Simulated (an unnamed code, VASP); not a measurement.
# SbP47 (Sb_P): VASP beside the unnamed code

Wanted: the spread between two codes on one cell, functional and k mesh. The cell is taken from a series of runs on this material, whose earlier steps may have relaxed or scaled it; both programs get it as it stands.

Calculated with the unnamed code; plane waves, with VASP 6.6.1 beside it; single point at PBEsol.

## (1) The structure

The cell holds 48 atoms: 47 P and 1 Sb. Cell: a = 13.140 Å, b = 13.280 Å, c = 16.000 Å, α = 90.0°, β = 90.0°, γ = 90.0°. It derives from P (P monolayer (from Cmce)), repeated 4×3×1. Vacuum lies along c. Nearest the centre at fractional (0.500, 0.387, 0.433): Sb48 at 0.04 Å, P31 at 2.21 Å, P20 at 2.23 Å, P29 at 2.25 Å, P41 at 3.27 Å, P18 at 3.29 Å, P16 at 3.34 Å, P28 at 3.35 Å.

## (2) the unnamed code: relaxation, PBEsol

The unnamed code runs on its default PAW (the set named soft_2) files.

This run makes the geometry at which the two programs are then compared.

File input.yaml:

```yaml
crystal:
  lattice:
    - [13.1404119, 0.0, 0.0]
    - [0.0, 13.27968716, 0.0]
    - [0.0, 0.0, 16.0]
  atoms:
    - { symbol: P, position: [0.0, -0.00053053, 0.56614179] }
    - { symbol: P, position: [0.0, 0.0543172, 0.43385821] }
    - { symbol: P, position: [0.125, 0.22098386, 0.56614179] }
    - { symbol: P, position: [0.125, 0.16613614, 0.43385821] }
    - { symbol: P, position: [0.0, 0.3328028, 0.56614179] }
    - { symbol: P, position: [0.0, 0.38765053, 0.43385821] }
    - { symbol: P, position: [0.125, 0.5543172, 0.56614179] }
    - { symbol: P, position: [0.125, 0.49946947, 0.43385821] }
    - { symbol: P, position: [0.0, 0.66613614, 0.56614179] }
    - { symbol: P, position: [0.0, 0.72098386, 0.43385821] }
    - { symbol: P, position: [0.125, 0.88765053, 0.56614179] }
    - { symbol: P, position: [0.125, 0.8328028, 0.43385821] }
    - { symbol: P, position: [0.25, -0.00053053, 0.56614179] }
    - { symbol: P, position: [0.25, 0.0543172, 0.43385821] }
    - { symbol: P, position: [0.375, 0.22098386, 0.56614179] }
    - { symbol: P, position: [0.375, 0.16613614, 0.43385821] }
    - { symbol: P, position: [0.25, 0.3328028, 0.56614179] }
    - { symbol: P, position: [0.25, 0.38765053, 0.43385821] }
    - { symbol: P, position: [0.375, 0.5543172, 0.56614179] }
    - { symbol: P, position: [0.375, 0.49946947, 0.43385821] }
    - { symbol: P, position: [0.25, 0.66613614, 0.56614179] }
    - { symbol: P, position: [0.25, 0.72098386, 0.43385821] }
    - { symbol: P, position: [0.375, 0.88765053, 0.56614179] }
    - { symbol: P, position: [0.375, 0.8328028, 0.43385821] }
    - { symbol: P, position: [0.5, -0.00053053, 0.56614179] }
    - { symbol: P, position: [0.5, 0.0543172, 0.43385821] }
    - { symbol: P, position: [0.625, 0.22098386, 0.56614179] }
    - { symbol: P, position: [0.625, 0.16613614, 0.43385821] }
    - { symbol: P, position: [0.5, 0.3328028, 0.56614179] }
    - { symbol: Sb, position: [0.5, 0.38765053, 0.43385821] }
    - { symbol: P, position: [0.625, 0.5543172, 0.56614179] }
    - { symbol: P, position: [0.625, 0.49946947, 0.43385821] }
    - { symbol: P, position: [0.5, 0.66613614, 0.56614179] }
    - { symbol: P, position: [0.5, 0.72098386, 0.43385821] }
    - { symbol: P, position: [0.625, 0.88765053, 0.56614179] }
    - { symbol: P, position: [0.625, 0.8328028, 0.43385821] }
    - { symbol: P, position: [0.75, -0.00053053, 0.56614179] }
    - { symbol: P, position: [0.75, 0.0543172, 0.43385821] }
    - { symbol: P, position: [0.875, 0.22098386, 0.56614179] }
    - { symbol: P, position: [0.875, 0.16613614, 0.43385821] }
    - { symbol: P, position: [0.75, 0.3328028, 0.56614179] }
    - { symbol: P, position: [0.75, 0.38765053, 0.43385821] }
    - { symbol: P, position: [0.875, 0.5543172, 0.56614179] }
    - { symbol: P, position: [0.875, 0.49946947, 0.43385821] }
    - { symbol: P, position: [0.75, 0.66613614, 0.56614179] }
    - { symbol: P, position: [0.75, 0.72098386, 0.43385821] }
    - { symbol: P, position: [0.875, 0.88765053, 0.56614179] }
    - { symbol: P, position: [0.875, 0.8328028, 0.43385821] }
basis:
  ecutwfc: 420
  xc_grid: 2
hamiltonian:
  xc: pbesol
kpoints:
  mp_grid: { grid: [2, 2, 1] }
scf:
  occupations: { method: fixed }
  max_iter: 100
output:
  forces: true
relax:
  f_tol: 0.02
  max_steps: 80
  random_displacement: { amplitude: 0.03, seed: 6405 }
```

The run is started by

```
> dft run input.yaml --threads 4 --pin off --max-ram 9420MiB --backend cpu --events-out ev --progress --plain --runs-dir out
```

Numbers of over 12 decimals in the logs are rounded to 6 here.

What it wrote:

```text
The last accepted step is kept in <dir> (removed where the run ends without a failure and the disk answers)
Engine: dft, aarch64-unknown-linux-gnu
Pseudopotentials: kind: paw
Pseudopotential: P, paw, valence charge 5, recommended cutoff 420 eV (normal), P.paw
Pseudopotential: Sb, paw, valence charge 15, recommended cutoff 420 eV (normal), Sb.paw
Functional definition: PBEsol
  exchange = pbesol_x
  correlation = pbesol_c
Crystal: 48 atoms, lattice volume = 2792.009 Å³
Basis set: ecut = 420 eV, 54527 PW (Γ), exchange–correlation on 180×180×216 points (8 copies of the dense FFT grid, shifted against one another)
Bands: 173, of which v1, the nominal top of the filled ones, is band 125 counted from 1 (124 counted from 0)
Symmetry: 1 space group operations
k-points: 4
Non-local potential: P, projectors of the file, l = 0: 2, l = 1: 2, l = 2: 2
Non-local potential: Sb, projectors of the file, l = 0: 2, l = 1: 2, l = 2: 2, l = 3: 2
PAW form: soft (Blöchl's): semilocal exchange-correlation on the pseudo side does not see the compensation charge
PAW frozen core: P, regenerated for the run's functional, and the local potential with it (the file was generated under x = pbe(κ = 0.804, μ = 0.219515), c = pbe(β = 0.066725))
PAW frozen core: Sb, regenerated for the run's functional, and the local potential with it (the file was generated under x = pbe(κ = 0.804, μ = 0.219515), c = pbe(β = 0.066725))
PAW one-centre angular grid: P, 110 points (default); XC on 64 Gauss nodes
PAW one-centre angular grid: Sb, 590 points (default); XC on 64 Gauss nodes
Initial density: superposition of atomic densities (neutral atoms: chi_scale 0, normalization atom), corrected by the library's trained network
Initial wavefunctions: pseudopotential atomic-orbital guess
Functional: x = pbesol(κ = 0.804, μ = 0.123457), c = pbesol(β = 0.046)
SCF iter   1: F=—  HF=-41184.476526 eV  |F-HF|=—  |Δ(HF+E_count)|=         —  Δρ=2.08e-3  dr2=1.47e-1  ethr=1.77e-3  ⟨swp⟩=6.0  Hψ=2870  notcnv=0  defer=173
preconditioner: auto → Resta (q_TF=auto, 1.825 Å⁻¹)  ε∞=2.5  [insulator: Δε(μ)=0.635 eV  Ē_g=8.915 eV  n_scr=276 (ndim 8)  ℏωp=10.9 eV  f_vac=0.605  ε∞_Penn≈2.5  vacuum switching on, ρ_ref=5.8e-3 e/Å³]
SCF iter   2: F=—  HF=-41184.459194 eV  |F-HF|=—  |Δ(HF+E_count)|=   1.73e-2  Δρ=9.50e-4  dr2=2.59e-2  ethr=5.89e-5  ⟨swp⟩=3.0  Hψ=1219  notcnv=0  defer=184
SCF iter   3: F=—  HF=-41184.460775 eV  |F-HF|=—  |Δ(HF+E_count)|=   1.58e-3  Δρ=3.32e-4  dr2=1.70e-2  ethr=1.04e-5  ⟨swp⟩=4.0  Hψ=1050  notcnv=0  defer=128
automatic band count: iteration 3 solves 159 bands in place of 173: the levels show a gap, and the empty bands left out lie too high to hold charge; the band table lists the bands solved (type scf.n_extra_bands for more)
SCF iter   4: F=—  HF=-41184.458988 eV  |F-HF|=—  |Δ(HF+E_count)|=   1.79e-3  Δρ=1.34e-4  dr2=1.74e-3  ethr=6.80e-6  ⟨swp⟩=3.8  Hψ=840  notcnv=0  defer=128
SCF iter   5: F=—  HF=-41184.459308 eV  |F-HF|=—  |Δ(HF+E_count)|=   3.20e-4  Δρ=5.22e-5  dr2=1.31e-4  ethr=6.96e-7  ⟨swp⟩=2.8  Hψ=986  notcnv=0  defer=128
SCF iter   6: F=—  HF=-41184.459363 eV  |F-HF|=—  |Δ(HF+E_count)|=   5.41e-5  Δρ=2.15e-5  dr2=1.58e-5  ethr=5.23e-8  ⟨swp⟩=2.0  Hψ=898  notcnv=0  defer=128
SCF iter   7: F=-41184.459377 eV  HF=-41184.459378 eV  |F-HF|=1.49e-6  |Δ(HF+E_count)|=   1.56e-5  Δρ=6.86e-6  dr2=4.47e-6  ethr=4.00e-9  ⟨swp⟩=5.2  Hψ=2380  notcnv=0
SCF 1 converged in 7 iterations: F = -41184.459377 eV  dr2 = 4.47e-6
  greatest PAW one-centre occupation: 0.997 electrons in one spin orbital (limit 2), on the Sb atom at site 29 (counted from 0), in its partial waves of l = 2
relax step   1: F+E_penalty+E_count = -41184.45937667 eV  Δ(F+E_penalty+E_count) = +0.000e0 eV  max|allowed force component| = 4.937e0 eV/Å  Δτ_max = 0.0000 Å  (7 SCF iters, dr2 threshold 1.00e-5 eV, accepted)
Initial density: handed on by an earlier stage of this run
Initial wavefunctions: those handed on with the density
iter 1 solved again at ethr=9.27e-5 eV; its pass at ethr=3.10e-3 eV (dr2=2.32e-1 eV) is discarded
SCF iter   1: F=—  HF=-41186.448483 eV  |F-HF|=—  |Δ(HF+E_count)|=         —  Δρ=2.51e-3  dr2=2.38e-1  ethr=9.27e-5  ⟨swp⟩=2.5  Hψ=2495  notcnv=0  defer=125
automatic band count: iteration 1 solves 159 bands in place of 173: the levels show a gap, and the empty bands left out lie too high to hold charge; the band table lists the bands solved (type scf.n_extra_bands for more)
preconditioner: auto → Resta (q_TF=auto, 1.825 Å⁻¹)  ε∞=2.7  [insulator: Δε(μ)=0.632 eV  Ē_g=8.441 eV  n_scr=276 (ndim 8)  ℏωp=10.9 eV  f_vac=0.600  ε∞_Penn≈2.7  vacuum switching on, ρ_ref=5.2e-3 e/Å³]
SCF iter   2: F=—  HF=-41186.411492 eV  |F-HF|=—  |Δ(HF+E_count)|=   3.70e-2  Δρ=1.11e-3  dr2=4.34e-2  ethr=9.27e-5  ⟨swp⟩=4.0  Hψ=914  notcnv=0  defer=128
[...]
preconditioner: auto → Resta (q_TF=auto, 1.825 Å⁻¹)  ε∞=2.7  [insulator: Δε(μ)=0.653 eV  Ē_g=8.414 eV  n_scr=276 (ndim 8)  ℏωp=10.9 eV  f_vac=0.599  ε∞_Penn≈2.7  vacuum switching on, ρ_ref=5.1e-3 e/Å³]
SCF iter   2: F=—  HF=-41186.695924 eV  |F-HF|=—  |Δ(HF+E_count)|=   2.00e-4  Δρ=1.26e-4  dr2=2.62e-4  ethr=4.50e-7  ⟨swp⟩=2.5  Hψ=1121  notcnv=0  defer=127
SCF iter   3: F=—  HF=-41186.695909 eV  |F-HF|=—  |Δ(HF+E_count)|=   1.45e-5  Δρ=4.12e-5  dr2=2.63e-4  ethr=1.05e-7  ⟨swp⟩=2.0  Hψ=859  notcnv=0  defer=127
SCF iter   4: F=—  HF=-41186.695861 eV  |F-HF|=—  |Δ(HF+E_count)|=   4.83e-5  Δρ=9.56e-6  dr2=9.75e-6  ethr=1.05e-7  ⟨swp⟩=2.0  Hψ=802  notcnv=0  defer=127
SCF iter   5: F=—  HF=-41186.696084 eV  |F-HF|=—  |Δ(HF+E_count)|=   2.23e-4  Δρ=4.32e-6  dr2=6.29e-7  ethr=3.90e-9  ⟨swp⟩=3.0  Hψ=983  notcnv=0  defer=127
SCF iter   6: F=-41186.696084 eV  HF=-41186.696084 eV  |F-HF|=8.21e-9  |Δ(HF+E_count)|=   1.07e-7  Δρ=1.35e-6  dr2=8.11e-8  ethr=4.00e-11  ⟨swp⟩=5.2  Hψ=2587  notcnv=0
SCF 8 converged in 6 iterations: F = -41186.696084 eV  dr2 = 8.11e-8
relax step   8: F+E_penalty+E_count = -41186.69608392 eV  Δ(F+E_penalty+E_count) = -5.555e-4 eV  max|allowed force component| = 1.028e-2 eV/Å  Δτ_max = 0.0082 Å  (6 SCF iters, accepted)
SCF converged after 6 iterations
Free energy (F): -41186.696084 eV
Harris-Foulkes:  -41186.696084 eV  (|F-HF|=8.21e-9)
Internal energy: -41186.696084 eV  (E = F + TS)
E sigma→0 (E₀):  -41186.696084 eV
Fermi energy:    -0.909532 eV
--- Per-component energies (eV) ---
  E_band       = -2008.123130
  E_kinetic    = 3504.519778
  E_local      = -51758.967392  (includes V_loc(G=0)·N_el)
  E_nonlocal   = 1969.415538
  E_hartree    = 24032.536265
  E_xc         = -2993.770918
  E_vxc        = -2933.905352  (∫ρ·V_xc dr)
  E_paw        = -30544.052777  (= ΣΔE_a)
  E_vpaw       = -854.260282  (= ΣTr[D̂ρ^β])
  E_aug_tail   = 0.000143  (compensation charges beyond the density's cutoff)
  E_ewald      = 14601.124907
  E_core_change = 2.498372  (= ΣΔE_core)
  E_smearing   = -0.000000  (= −TS)
  E_closure    = 0.000000  (closes the sum)
  Σ components = -41186.696084   (vs F -41186.696084, Δ=0.00e0)
--- Forces (eV/Å), atoms counted from 1 ---
  atom   1  P     -0.00097702     0.00014689    -0.00247793
  atom   2  P      0.00075934    -0.00313147    -0.00064554
  atom   3  P     -0.00085883     0.00057197     0.00115991
  atom   4  P     -0.00233214     0.00095565    -0.00121017
  atom   5  P      0.00062551     0.00414478     0.00024982
  atom   6  P      0.00418526     0.00044831    -0.00255533
  atom   7  P     -0.00078661    -0.00305402     0.00003121
  atom   8  P      0.00263211    -0.00527239     0.00323512
  atom   9  P      0.00111245    -0.00023516     0.00016641
  atom  10  P     -0.00193617     0.00037113    -0.00088096
  atom  11  P     -0.00016113    -0.00178743     0.00494707
  atom  12  P      0.00134298     0.00424163    -0.00094995
  atom  13  P     -0.00094724     0.00068737    -0.00247139
  atom  14  P      0.00310230    -0.00277032     0.00063906
  atom  15  P     -0.00336158    -0.00160945    -0.00372771
  atom  16  P      0.00217254     0.00711260     0.00040410
  atom  17  P      0.00472353     0.00121176    -0.00252623
  atom  18  P     -0.00160458     0.01027926    -0.00054712
  atom  19  P      0.00451174    -0.00324165    -0.00078168
  atom  20  P     -0.00916837    -0.00475725     0.00518604
  atom  21  P     -0.00042492    -0.00030238    -0.00093585
  atom  22  P     -0.00088951    -0.00377375    -0.00317816
  atom  23  P     -0.00127063     0.00017962     0.00530901
  atom  24  P      0.00127250     0.00189134    -0.00107686
[...]
atom  41  P     -0.00539898     0.00200943     0.00110731
  atom  42  P      0.00146443    -0.00364758    -0.00478678
  atom  43  P      0.00054769    -0.00199270    -0.00102942
  atom  44  P      0.00471223     0.00213008     0.00333026
  atom  45  P      0.00077276     0.00115278    -0.00137226
  atom  46  P      0.00260902    -0.00047740    -0.00195308
  atom  47  P      0.00126126    -0.00244575     0.00437617
  atom  48  P     -0.00206868     0.00371984    -0.00151018
  max |Σ_I F_I| component: 7.41e-5 eV/Å
--- Relaxed structure (8 steps of the walk, 7 accepted, 0 SCFs on fresh bases) ---
  F+E_penalty+E_count = -41186.69608392 eV   max|allowed force component| = 1.028e-2 eV/Å
  atoms:
    - { symbol: P, position: [-2.0413713365578976e-5, 0.00048802, 0.569961] }
    - { symbol: P, position: [-2.6670525425521553e-5, 0.053302, 0.437143] }
    - { symbol: P, position: [0.126533, 0.221630, 0.567216] }
    - { symbol: P, position: [0.124987, 0.164770, 0.435610] }
    - { symbol: P, position: [-1.9529462101076695e-5, 0.331729, 0.567823] }
    - { symbol: P, position: [-5.632566657287567e-5, 0.386564, 0.436058] }
    - { symbol: P, position: [0.124323, 0.555443, 0.567497] }
    - { symbol: P, position: [0.121461, 0.499510, 0.435534] }
    - { symbol: P, position: [-1.7624377434248988e-5, 0.667812, 0.567775] }
    - { symbol: P, position: [-9.439610178392632e-6, 0.722880, 0.435633] }
    - { symbol: P, position: [0.124381, 0.887586, 0.569682] }
    - { symbol: P, position: [0.124127, 0.835368, 0.436972] }
    - { symbol: P, position: [0.250199, -0.00156729, 0.568140] }
    - { symbol: P, position: [0.248765, 0.051536, 0.435477] }
    - { symbol: P, position: [0.373692, 0.221143, 0.569798] }
    - { symbol: P, position: [0.373450, 0.163469, 0.439157] }
    - { symbol: P, position: [0.250306, 0.334826, 0.564816] }
    - { symbol: P, position: [0.246189, 0.390172, 0.431716] }
    - { symbol: P, position: [0.374540, 0.552531, 0.559165] }
    - { symbol: P, position: [0.363136, 0.508628, 0.425087] }
    - { symbol: P, position: [0.250602, 0.666057, 0.566055] }
    - { symbol: P, position: [0.248458, 0.723345, 0.434567] }
    - { symbol: P, position: [0.375050, 0.886259, 0.567926] }
    - { symbol: P, position: [0.374488, 0.833995, 0.435095] }
[...]
- { symbol: Sb, position: [0.500063, 0.377096, 0.403711] }
[...]
- { symbol: P, position: [0.749660, 0.334795, 0.564826] }
    - { symbol: P, position: [0.753793, 0.390253, 0.431779] }
    - { symbol: P, position: [0.875663, 0.555422, 0.567569] }
    - { symbol: P, position: [0.878469, 0.499518, 0.435603] }
    - { symbol: P, position: [0.749359, 0.666017, 0.566121] }
    - { symbol: P, position: [0.751501, 0.723262, 0.434614] }
    - { symbol: P, position: [0.875537, 0.887626, 0.569673] }
    - { symbol: P, position: [0.875812, 0.835329, 0.436977] }
```

Elapsed: 3.1 min, on 4 threads of Arm Neoverse V2, shared host; peak memory 5.4 GiB.

In the SCF lines HF is the Harris–Foulkes energy and dr2 the Hartree energy of the density residual, in eV; the loop may stop once dr2 is under the threshold and the program's other checks hold. Hψ counts applications of the Hamiltonian.

(Continued in part 2 of 2.)

[Lines on the potential files, build, host, timing and source positions are cut from VASP's logs without a mark.]

[Logs are printed without paths, hosts, clocks, repeated set-up lines and the standing remarks that a program may print on its own settings, such as how far it seeks lower states.]

[Hosts, paths, dates, database ids (printed as entryN), source tags and the programs' standing remarks are cut or masked in the printed files.]
